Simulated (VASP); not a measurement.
# SrAl2H2 (P-3m1) in VASP: a series of runs

The runs below take SrAl2H2 through single point, with r2SCAN.

Everything below comes from runs of VASP 6.6.1. Logs are shortened: lines on timing, memory, paths and dates and some standing lists are left out, and cuts for length are marked.

## (1) The cell of the first run

It takes space group P-3m1 (No. 164, trigonal). Conventional cell: a = 4.457 Å, b = 4.457 Å, c = 4.580 Å, α = 90.00°, β = 90.00°, γ = 120.00°. Within 3.4 Å of Sr (site symmetry -3m) lie 6 H at 2.61 Å and 6 Al at 3.32 Å. Within 2.2 Å of Al (site symmetry 3m) lie 1 H at 1.65 Å. H (site symmetry 3m) has 1 Al at 1.65 Å within 2.2 Å.

## (2) Single point, r2SCAN (strain -0.015 along x and y, -0.030 along z)

The input, POSCAR:

```
SrAl2H2
1.0
    4.4574184699      0.0000000000      0.0000000000
   -2.2287092349      3.8602376302      0.0000000000
    0.0000000000      0.0000000000      4.5797580000
Sr Al H
1 2 2
Direct
    0.0000000000      0.0000000000      0.0000000000
    0.3333333333      0.6666666667      0.4589000000
    0.6666666667      0.3333333333      0.5411000000
    0.3333333333      0.6666666667      0.0976000000
    0.6666666667      0.3333333333      0.9024000000
```

The input, INCAR.step1:

```
SYSTEM = SrAl2H2
PREC = Accurate
ENCUT = 520
ISMEAR = 0
SIGMA = 0.15
LREAL = .False.
LASPH = .True.
NELM = 60
NBANDS = 17
GGA = PE
ALGO = Normal
EDIFF = 1E-4
LWAVE = .True.
LCHARG = .False.
```

The input, INCAR.step2:

```
SYSTEM = SrAl2H2
PREC = Accurate
ENCUT = 520
EDIFF = 1E-7
ISMEAR = 0
SIGMA = 0.15
LREAL = .False.
LASPH = .True.
NELM = 60
ALGO = Normal
ISIF = 2
LWAVE = .False.
LCHARG = .False.
METAGGA = R2SCAN
LMIXTAU = .True.
NBANDS = 17
ISTART = 1
```

The input, KPOINTS:

```
regular mesh
0
Gamma
  12 12 10
  0 0 0
```

Potentials or basis: VASP PAW PBE potentials, release 64 (Sr_sv, Al, H).

Launch:

```sh
$ cat potpaw_PBE.64/Sr_sv/POTCAR potpaw_PBE.64/Al/POTCAR potpaw_PBE.64/H/POTCAR > POTCAR
$ cp INCAR.step1 INCAR
$ mpirun -np 1 vasp_std > vasp.out
$ cp INCAR.step2 INCAR
$ mpirun -np 1 vasp_std > vasp.out
```

OUTCAR:

```text
SYSTEM = SrAl2H2
   PREC = Accurate
   ENCUT = 520
   EDIFF = 1E-7
   ISMEAR = 0
   LREAL = .False.
   LASPH = .True.
   NELM = 60
   ISIF = 2
   METAGGA = R2SCAN
   ISTART = 1

 ion  position               nearest neighbor table
   1  0.000  0.000  0.000-   4 2.61   5 2.61   4 2.61   5 2.61   5 2.61   4 2.61   2 3.32   3 3.32
                             2 3.32   3 3.32   2 3.32   3 3.32   3 3.57   2 3.57   2 3.57   3 3.57
   2  0.333  0.667  0.459-   4 1.65   3 2.60   3 2.60   3 2.60   1 3.32   1 3.32   1 3.32   1 3.57
                             1 3.57   1 3.57
   3  0.667  0.333  0.541-   5 1.65   2 2.60   2 2.60   2 2.60   1 3.32   1 3.32   1 3.32   1 3.57
                             1 3.57   1 3.57
   4  0.333  0.667  0.098-   2 1.65   1 2.61   1 2.61   1 2.61
   5  0.667  0.333  0.902-   3 1.65   1 2.61   1 2.61   1 2.61

  LATTYP: Found a hexagonal cell.
 ALAT       =     4.4574184699
 C/A-ratio  =     1.0274462743

  Lattice vectors:

 A1 = (   4.4574184699,   0.0000000000,   0.0000000000)
 A2 = (  -2.2287092349,   3.8602376302,   0.0000000000)
 A3 = (   0.0000000000,   0.0000000000,   4.5797580000)

Analysis of symmetry for initial positions (statically):
=====================================================================
 Subroutine PRICEL returns:
 Original cell was already a primitive cell.

 Routine SETGRP: Setting up the symmetry group for a
 hexagonal supercell.

 Subroutine GETGRP returns: Found 12 space group operations
 (whereof 12 operations were pure point group operations)
 out of a pool of 24 trial point group operations.

The static configuration has the point symmetry D_3d.

Analysis of symmetry for dynamics (positions and initial velocities):
=====================================================================
 Subroutine PRICEL returns:
 Original cell was already a primitive cell.

 Routine SETGRP: Setting up the symmetry group for a
 hexagonal supercell.

 Subroutine GETGRP returns: Found 12 space group operations
 (whereof 12 operations were pure point group operations)
 out of a pool of 24 trial point group operations.

The dynamic configuration has the point symmetry D_3d.

 Subroutine INISYM returns: Found 12 space group operations
 (whereof 12 operations are pure point group operations),
 and found     1 'primitive' translations

----------------------------------------------------------------------------------------

[... 102 lines left out ...]
   IBRION =     -1    ionic relax: 0-MD 1-quasi-New 2-CG
   NFREE  =      0    steps in history (QN), initial steepest desc. (CG)
   ISIF   =      2    stress and relaxation
   ISYM   =      2    0-nonsym 1-usesym 2-fastsym
   POTIM  = 0.5000    time-step for ionic-motion
   TEBEG  =    0.0;   TEEND  =   0.0 temperature during run
   PSTRESS=    0.0 pullay stress
   NELECT =      18.0000    total number of electrons
   NUPDOWN=      -1.0000    fix difference up-down
   EMIN   =  10.00;   EMAX   =-10.00  energy-range for DOS
   EFERMI =   0.00;   METHOD = LEGACY
   ISMEAR =     0;   SIGMA  =   0.15  broadening in eV -4-tet -1-fermi 0-gaus
   EFERMI_NEDOS =   21; number of points for ismear=-14 and -15
   IALGO  =     38    algorithm
   IMIX   =      4    mixing-type and parameters
     AMIX     =   0.40;   BMIX     =  1.00
     AMIX_MAG =   1.60;   BMIX_MAG =  1.00
  volume/ion in A,a.u.               =      15.76       106.36
  Fermi-wavevector in a.u.,A,eV,Ry     =   1.000735  1.891115 13.625829  1.001470
  Thomas-Fermi vector in A             =   2.133111
   LORBIT       =      0    0 simple, 1 ext, 2 COOP (PROOUT), +10 PAW based schemes
   METAGGA = R2SCAN    functional components
   LHFCALC =     F    Hartree Fock is set to
   AEXX    =    0.0000 exact exchange contribution
   IVDW    =     0    specifies the selected vdW correction
   LEPSILON=     F    determine dielectric tensor
   LRPA    =     F    only Hartree local field effects (RPA)
 non-spin polarized calculation
 Gauss-broadening in eV      SIGMA  =   0.15
  energy-cutoff  :      520.00
  volume of cell :       78.80
 maximum number of plane-waves:      2137
 NGX is ok and might be reduce to    36
   NGX = 17   NGY = 17   NGZ = 17

 number of electron      17.9999999 magnetization

 Free energy of the ion-electron system (eV)
  ---------------------------------------------------
  ext. energy  EPLUGINS =         0.00000000
  ---------------------------------------------------
  free energy    TOTEN  =       -37.28503200 eV

  energy without entropy =      -37.28264695  energy(sigma->0) =      -37.28383948

 E-fermi :   4.5046     XC(G=0):  -9.7252

 val. band max:        4.4995901901   @ k =   0.0833   0.0000   0.5000
 cond. band min:       4.5222115306   @ k =   0.4167  -0.0000   0.1000
 fundamental gap:      0.0226213405
 Fermi energy:         4.5045624593

 k-point     1 :       0.0000    0.0000    0.0000
  band No.  band energies     occupation
      1     -32.5586      2.00000
      2     -13.9892      2.00000
      3     -13.9392      2.00000
      4     -13.9392      2.00000
      5      -4.9854      2.00000
      6      -0.1873      2.00000
[... 457 lines left out ...]
      4     -13.9463      2.00000
      5      -4.6098      2.00000
      6      -0.7288      2.00000
[... 9 lines left out ...]
     16       9.6598      0.00000
     17      10.0713      0.00000

 [... further k-points ...]

------------------------ aborting loop because EDIFF is reached ----------------------------------------

  FORCE on cell =-STRESS in cart. coord.  units (eV):
  Direction    XX          YY          ZZ          XY          YZ          ZX
  --------------------------------------------------------------------------------------
  -------------------------------------------------------------------------------------
  Total        1.5342324      1.5342324      2.5280317      0.0000000     -0.0000000     -0.0000000
  in kB       31.1933306     31.1933306     51.3988166      0.0000000     -0.0000000     -0.0000000
  external PRESSURE =      37.9284926 kB  Pullay stress =       0.0000000 kB

 VOLUME and BASIS-vectors are now :
 -----------------------------------------------------------------------------
  energy-cutoff  :      520.00
  volume of cell :       78.80
      direct lattice vectors                 reciprocal lattice vectors
     4.457418470  0.000000000  0.000000000     0.224345102  0.129525705  0.000000000
    -2.228709235  3.860237630  0.000000000     0.000000000  0.259051410  0.000000000
     0.000000000  0.000000000  4.579758000     0.000000000  0.000000000  0.218352149

 POSITION                                       TOTAL-FORCE (eV/Angst)
 -----------------------------------------------------------------------------------
      0.00000      0.00000      0.00000         0.000000      0.000000      0.000000
     -0.00000      2.57349      2.10165        -0.000000     -0.000000      0.268168
      2.22871      1.28675      2.47811         0.000000      0.000000     -0.268168
     -0.00000      2.57349      0.44698         0.000000      0.000000     -0.299465
      2.22871      1.28675      4.13277         0.000000      0.000000      0.299465
 -----------------------------------------------------------------------------------
    total drift:                               -0.000000      0.000000     -0.000000

  FREE ENERGIE OF THE ION-ELECTRON SYSTEM (eV)
  ---------------------------------------------------
  free  energy   TOTEN  =       -37.2850320001 eV

  energy  without entropy=      -37.2826469543  energy(sigma->0) =      -37.28383948
```

OUTCAR.step1:

```text
SYSTEM = SrAl2H2
   PREC = Accurate
   ENCUT = 520
   ISMEAR = 0
   LREAL = .False.
   LASPH = .True.
   NELM = 60
[... 716 lines left out ...]
      2.22871      1.28675      2.47811         0.000000     -0.000000     -0.436373
     -0.00000      2.57349      0.44698        -0.000000      0.000000     -0.446473
      2.22871      1.28675      4.13277         0.000000      0.000000      0.446473
 -----------------------------------------------------------------------------------
    total drift:                               -0.000000      0.000000     -0.000000

  FREE ENERGIE OF THE ION-ELECTRON SYSTEM (eV)
  ---------------------------------------------------
  free  energy   TOTEN  =       -17.3321909146 eV

  energy  without entropy=      -17.3294141299  energy(sigma->0) =      -17.33080252
```

Wall time 6.2 min (1 thread of Intel Xeon 6975P-C (Granite Rapids), shared host); peak memory 0.38 GiB.

Results:

| Property | Result |
| --- | --- |
| Free energy | -37.2850 eV |
| Pressure | 3.8 GPa |
| Largest force | 0.299 eV/Å |
| Band gap on the k mesh | zero (bands 9 and 10 overlap by 0.52 eV) |

Forces in eV/Å, atoms in the order of the input:
```
Sr   0.000  0.000  0.000
Al   0.000  0.000  0.268
Al   0.000  0.000 -0.268
H    0.000  0.000 -0.299
H    0.000  0.000  0.299
```

Stress tensor (GPa, compression positive):
```
3.12 0.00 0.00
0.00 3.12 0.00
0.00 0.00 5.14
```

Levels at points of the mesh, in eV from the Fermi level:
```csv
k point,band 5,band 6,band 7,band 8,band 9,band 10,band 11,band 12,band 13,band 14
"(0.00, 0.00, 0.00)",-9.49,-4.69,-3.59,-0.65,-0.65,0.52,2.92,2.92,4.26,4.26
"(0.50, 0.00, 0.00)",-7.51,-6.94,-3.14,-2.07,-1.15,-0.13,2.69,2.83,3.10,4.79
"(0.00, 0.00, 0.50)",-7.94,-7.47,-2.84,0.38,0.38,1.19,1.19,2.04,2.04,2.05
"(0.50, 0.00, 0.50)",-7.10,-6.17,-4.51,-3.99,-1.55,1.64,3.33,4.21,5.18,5.38
```

Caveat: the cell differs from its parent crystal (strain -0.015 along x and y, -0.030 along z); the cell stands under pressure; the PAW data sets were made with another functional, which shifts forces and pressure a little.

## (3) Single point, r2SCAN (strain -0.030 along x and y, +0.015 along z)

POSCAR: that of step 2 with these lines changed.

```diff
@@ -2,5 +2,5 @@
 1.0
-    4.4574184699      0.0000000000      0.0000000000
-   -2.2287092349      3.8602376302      0.0000000000
-    0.0000000000      0.0000000000      4.5797580000
+    4.3895390008      0.0000000000      0.0000000000
+   -2.1947695004      3.8014522856      0.0000000000
+    0.0000000000      0.0000000000      4.7922210000
 Sr Al H
```

The input, INCAR.step1:

```
ALGO     = Normal         # electronic algorithm
EDIFF    = 1E-4           # SCF threshold, eV
ENCUT    = 520            # plane-wave cutoff, eV
GGA      = PE             # functional
ISMEAR   = 0              # smearing method
LASPH    = True           # aspherical terms in the spheres
LCHARG   = False          # write CHGCAR
LREAL    = False          # projectors in reciprocal space
LWAVE    = True           # write WAVECAR
NBANDS   = 17             # bands
NELM     = 100            # most SCF steps
PREC     = Accurate       # precision mode
SIGMA    = 0.15           # smearing width, eV
```

The input, INCAR.step2:

```
ALGO     = Normal         # electronic algorithm
EDIFF    = 1E-6           # SCF threshold, eV
ENCUT    = 520            # plane-wave cutoff, eV
ISIF     = 2              # what is computed and relaxed
ISMEAR   = 0              # smearing method
ISTART   = 1            
LASPH    = True           # aspherical terms in the spheres
LCHARG   = False          # write CHGCAR
LMIXTAU  = True         
LREAL    = False          # projectors in reciprocal space
LWAVE    = False          # write WAVECAR
METAGGA  = R2SCAN         # meta-GGA
NBANDS   = 17             # bands
NELM     = 100            # most SCF steps
PREC     = Accurate       # precision mode
SIGMA    = 0.15           # smearing width, eV
```

The input, KPOINTS:

```
k-points
0
Gamma
  12 12 10
```

Potentials or basis: VASP PAW PBE potentials, release 64 (Sr_sv, Al, H).

Launch:

```sh
$ cat potpaw_PBE.64/Sr_sv/POTCAR potpaw_PBE.64/Al/POTCAR potpaw_PBE.64/H/POTCAR > POTCAR
$ cp INCAR.step1 INCAR
$ mpirun -np 1 vasp_std > vasp.out
$ cp INCAR.step2 INCAR
$ mpirun -np 1 vasp_std > vasp.out
```

It took 5.1 min on 1 thread of Intel Xeon 6975P-C (Granite Rapids), shared host; peak memory 0.38 GiB.

The run converged. Its results:

* Free energy: -37.2706 eV
* Pressure: 3.0 GPa
* Largest force: 0.297 eV/Å
* Band gap on the k mesh: zero (bands 9 and 10 overlap by 0.72 eV)

Forces in eV/Å, atoms in the order of the input:
```
Sr   0.000  0.000  0.000
Al   0.000  0.000 -0.219
Al   0.000  0.000  0.219
H    0.000  0.000  0.297
H    0.000  0.000 -0.297
```

Stress tensor (GPa, compression positive):
```
 4.92  0.00  0.00
 0.00  4.92  0.00
 0.00  0.00 -0.80
```

Levels at points of the mesh, in eV from the Fermi level:
| k point | band 6 | band 7 | band 8 | band 9 | band 10 | band 11 | band 12 | band 13 |
| --- | --- | --- | --- | --- | --- | --- | --- | --- |
| (0.00, 0.00, 0.00) | -4.59 | -3.96 | -0.42 | -0.42 | 0.45 | 3.09 | 3.09 | 4.20 |
| (0.50, 0.00, 0.00) | -6.78 | -3.30 | -2.36 | -1.06 | -0.25 | 2.44 | 2.48 | 2.99 |
| (0.00, 0.00, 0.50) | -7.42 | -2.69 | 0.47 | 0.47 | 1.42 | 1.42 | 2.05 | 2.17 |
| (0.50, 0.00, 0.50) | -6.06 | -4.47 | -4.05 | -1.44 | 1.68 | 3.07 | 4.33 | 5.01 |

Caveat: the cell differs from its parent crystal (strain -0.030 along x and y, +0.015 along z); the cell stands under pressure; the PAW data sets were made with another functional, which shifts forces and pressure a little.

## (4) Single point, r2SCAN (strain -0.015 along x and y, -0.015 along z)

POSCAR: that of step 3 with these lines changed.

```diff
@@ -2,5 +2,5 @@
 1.0
-    4.3895390008      0.0000000000      0.0000000000
-   -2.1947695004      3.8014522856      0.0000000000
-    0.0000000000      0.0000000000      4.7922210000
+    4.4574184699      0.0000000000      0.0000000000
+   -2.2287092349      3.8602376302      0.0000000000
+    0.0000000000      0.0000000000      4.6505790000
 Sr Al H
```

The input, INCAR.step1:

```
SYSTEM = SrAl2H2
PREC     = Accurate       ! precision mode
ENCUT    = 520            ! plane-wave cutoff, eV
ISMEAR   = 0              ! smearing method
SIGMA    = 0.15           ! smearing width, eV
LREAL    = .FALSE.        ! projectors in reciprocal space
LASPH    = .TRUE.         ! aspherical terms in the spheres
NELM     = 60             ! most SCF steps
NBANDS   = 17             ! bands
GGA      = PE             ! functional
ALGO     = Normal         ! electronic algorithm
EDIFF    = 1E-4           ! SCF threshold, eV
LWAVE    = .TRUE.         ! write WAVECAR
LCHARG   = .FALSE.        ! write CHGCAR
```

The input, INCAR.step2:

```
SYSTEM = SrAl2H2
PREC     = Accurate       ! precision mode
ENCUT    = 520            ! plane-wave cutoff, eV
EDIFF    = 1E-7           ! SCF threshold, eV
ISMEAR   = 0              ! smearing method
SIGMA    = 0.15           ! smearing width, eV
LREAL    = .FALSE.        ! projectors in reciprocal space
LASPH    = .TRUE.         ! aspherical terms in the spheres
NELM     = 60             ! most SCF steps
ALGO     = Normal         ! electronic algorithm
ISIF     = 2              ! what is computed and relaxed
LWAVE    = .FALSE.        ! write WAVECAR
LCHARG   = .FALSE.        ! write CHGCAR
METAGGA  = R2SCAN         ! meta-GGA
LMIXTAU  = .TRUE.       
NBANDS   = 17             ! bands
ISTART   = 1
```

The input, KPOINTS:

```
Automatic mesh
0
G
  12 12 10
  0 0 0
```

Potentials or basis: VASP PAW PBE potentials, release 64 (Sr_sv, Al, H).

Launch:

```sh
$ cat potpaw_PBE.64/Sr_sv/POTCAR potpaw_PBE.64/Al/POTCAR potpaw_PBE.64/H/POTCAR > POTCAR
$ cp INCAR.step1 INCAR
$ mpirun -np 1 vasp_std > vasp.out
$ cp INCAR.step2 INCAR
$ mpirun -np 1 vasp_std > vasp.out
```

OUTCAR:

```text
SYSTEM = SrAl2H2
   PREC = Accurate
   ENCUT = 520
   EDIFF = 1E-7
   ISMEAR = 0
   LREAL = .FALSE.
   LASPH = .TRUE.
   NELM = 60
   ISIF = 2
   METAGGA = R2SCAN
   ISTART = 1

 ion  position               nearest neighbor table
   1  0.000  0.000  0.000-   4 2.61   5 2.61   4 2.61   5 2.61   5 2.61   4 2.61   2 3.34   3 3.34
                             2 3.34   3 3.34   2 3.34   3 3.34   3 3.60   2 3.60   2 3.60   3 3.60
   2  0.333  0.667  0.459-   4 1.68   3 2.60   3 2.60   3 2.60   1 3.34   1 3.34   1 3.34   1 3.60
                             1 3.60   1 3.60
   3  0.667  0.333  0.541-   5 1.68   2 2.60   2 2.60   2 2.60   1 3.34   1 3.34   1 3.34   1 3.60
                             1 3.60   1 3.60
   4  0.333  0.667  0.098-   2 1.68   1 2.61   1 2.61   1 2.61
[... 688 lines left out ...]
  Total        1.3837783      1.3837783      1.3801965      0.0000000      0.0000000     -0.0000000
  in kB       27.7059238     27.7059238     27.6342089      0.0000000      0.0000000     -0.0000000
  external PRESSURE =      27.6820188 kB  Pullay stress =       0.0000000 kB

 VOLUME and BASIS-vectors are now :
 -----------------------------------------------------------------------------
  energy-cutoff  :      520.00
  volume of cell :       80.02
      direct lattice vectors                 reciprocal lattice vectors
     4.457418470  0.000000000  0.000000000     0.224345102  0.129525705  0.000000000
    -2.228709235  3.860237630  0.000000000     0.000000000  0.259051410  0.000000000
     0.000000000  0.000000000  4.650579000     0.000000000  0.000000000  0.215026989

 POSITION                                       TOTAL-FORCE (eV/Angst)
 -----------------------------------------------------------------------------------
      0.00000      0.00000      0.00000         0.000000      0.000000     -0.000000
     -0.00000      2.57349      2.13415         0.000000     -0.000000      0.093941
      2.22871      1.28675      2.51643        -0.000000      0.000000     -0.093941
     -0.00000      2.57349      0.45390         0.000000      0.000000     -0.084092
      2.22871      1.28675      4.19668         0.000000     -0.000000      0.084092
 -----------------------------------------------------------------------------------
    total drift:                               -0.000000      0.000000     -0.000000

  FREE ENERGIE OF THE ION-ELECTRON SYSTEM (eV)
  ---------------------------------------------------
  free  energy   TOTEN  =       -37.3154193402 eV

  energy  without entropy=      -37.3128010490  energy(sigma->0) =      -37.31411019
```

It took 5.4 min on 1 thread of Intel Xeon 6975P-C (Granite Rapids), shared host; peak memory 0.38 GiB.

Results:

| Item | Value |
| --- | --- |
| Free energy | -37.3154 eV |
| Pressure | 2.8 GPa |
| Largest force | 0.094 eV/Å |
| Band gap on the k mesh | zero (bands 9 and 10 overlap by 0.54 eV) |

Forces in eV/Å, atoms in the order of the input:
```
Sr   0.000  0.000  0.000
Al   0.000  0.000  0.094
Al   0.000  0.000 -0.094
H    0.000  0.000 -0.084
H    0.000  0.000  0.084
```

Caveat: the cell differs from its parent crystal (strain -0.015 along x and y, -0.015 along z); the PAW data sets were made with another functional, which shifts forces and pressure a little.

## (5) Summary

```tsv
cell	gap on the mesh (eV)	pressure (GPa)	largest force (eV/Å)
a = 4.457, b = 4.457, c = 4.580 Å, angles 90.0, 90.0, 120.0°, 5 atoms	none	3.8	0.30
a = 4.390, b = 4.390, c = 4.792 Å, angles 90.0, 90.0, 120.0°, 5 atoms	none	3.0	0.30
a = 4.457, b = 4.457, c = 4.651 Å, angles 90.0, 90.0, 120.0°, 5 atoms	none	2.8	0.09
```

Alike in all rows: task single point; level r2SCAN; potentials or basis VASP PAW PBE potentials, release 64 (Sr_sv, Al, H); no spin polarisation; k mesh 12 × 12 × 10; cutoff (eV) 520; smearing gaussian 0.15 eV.

Caveats: the PAW data sets were made with another functional, which shifts forces and pressure a little; the cell stands under pressure (at least some runs).

Absolute energies hang on the potentials; compare differences alone.
